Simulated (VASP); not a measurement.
ZrHg: single point with PBEsol

Crystal: ZrHg.

```xyz
2
Lattice="3.1470 0.0000 0.0000 0.0000 3.1470 0.0000 0.0000 0.0000 4.1700" Properties=species:S:1:pos:R:3 pbc="T T T"
Zr    1.5735    1.5735    2.0850
Hg    0.0000    0.0000    0.0500
```

The cell isn't the ideal one: all Hg atoms moved -0.050 Å, as atom 2 towards its neighbour atom 2 (Hg) at 4.170 Å.

```json
{
 "Program": "VASP 6.6.1",
 "Task": "single point",
 "Functional": "PBEsol",
 "Potentials or basis": "VASP PAW PBE potentials, release 64 (Zr_sv, Hg)",
 "Cutoff": "520 eV",
 "k mesh": "16 × 16 × 12",
 "Occupations": "gaussian, width 0.15 eV",
 "Spin": "no spin polarisation"
}
```

- Pressure: -0.2 GPa
- Largest force: 0.254 eV/Å
- Band gap on the k mesh: none (metal or under the smearing width)

Forces in eV/Å, atoms in the order of the input:
```
Zr   0.000  0.000  0.254
Hg   0.000  0.000 -0.254
```

Stress tensor (GPa, compression positive):
```
-0.50  0.00  0.00
 0.00 -0.50  0.00
 0.00  0.00  0.50
```

Levels at points of the mesh, in eV from the Fermi level:
```csv
k point,band 10,band 11,band 12,band 13,band 14,band 15
"(0.00, 0.00, 0.00)",-6.67,-0.79,-0.52,1.68,3.34,3.34
"(0.50, 0.00, 0.00)",-3.75,-3.73,-1.36,-0.59,1.70,3.10
"(0.50, 0.50, 0.00)",-2.98,0.47,0.47,1.72,1.72,1.84
"(0.00, 0.00, 0.50)",-6.24,-4.47,-1.14,1.39,1.89,1.89
"(0.50, 0.00, 0.50)",-4.29,-1.31,-0.42,-0.12,2.51,3.16
"(0.50, 0.50, 0.50)",-2.76,-2.16,-2.16,-0.07,2.89,5.80
```

It took 3.9 min on 1 thread of Intel(R) Xeon(R) Platinum 8259CL CPU @ 2.50GHz (Skylake/Cascade Lake), with other jobs on the host, peak memory 0.36 GiB.

Caveat: the PAW data sets were made with another functional, which shifts forces and pressure a little. Spin-orbit coupling is left out, which matters for the levels of Hg.
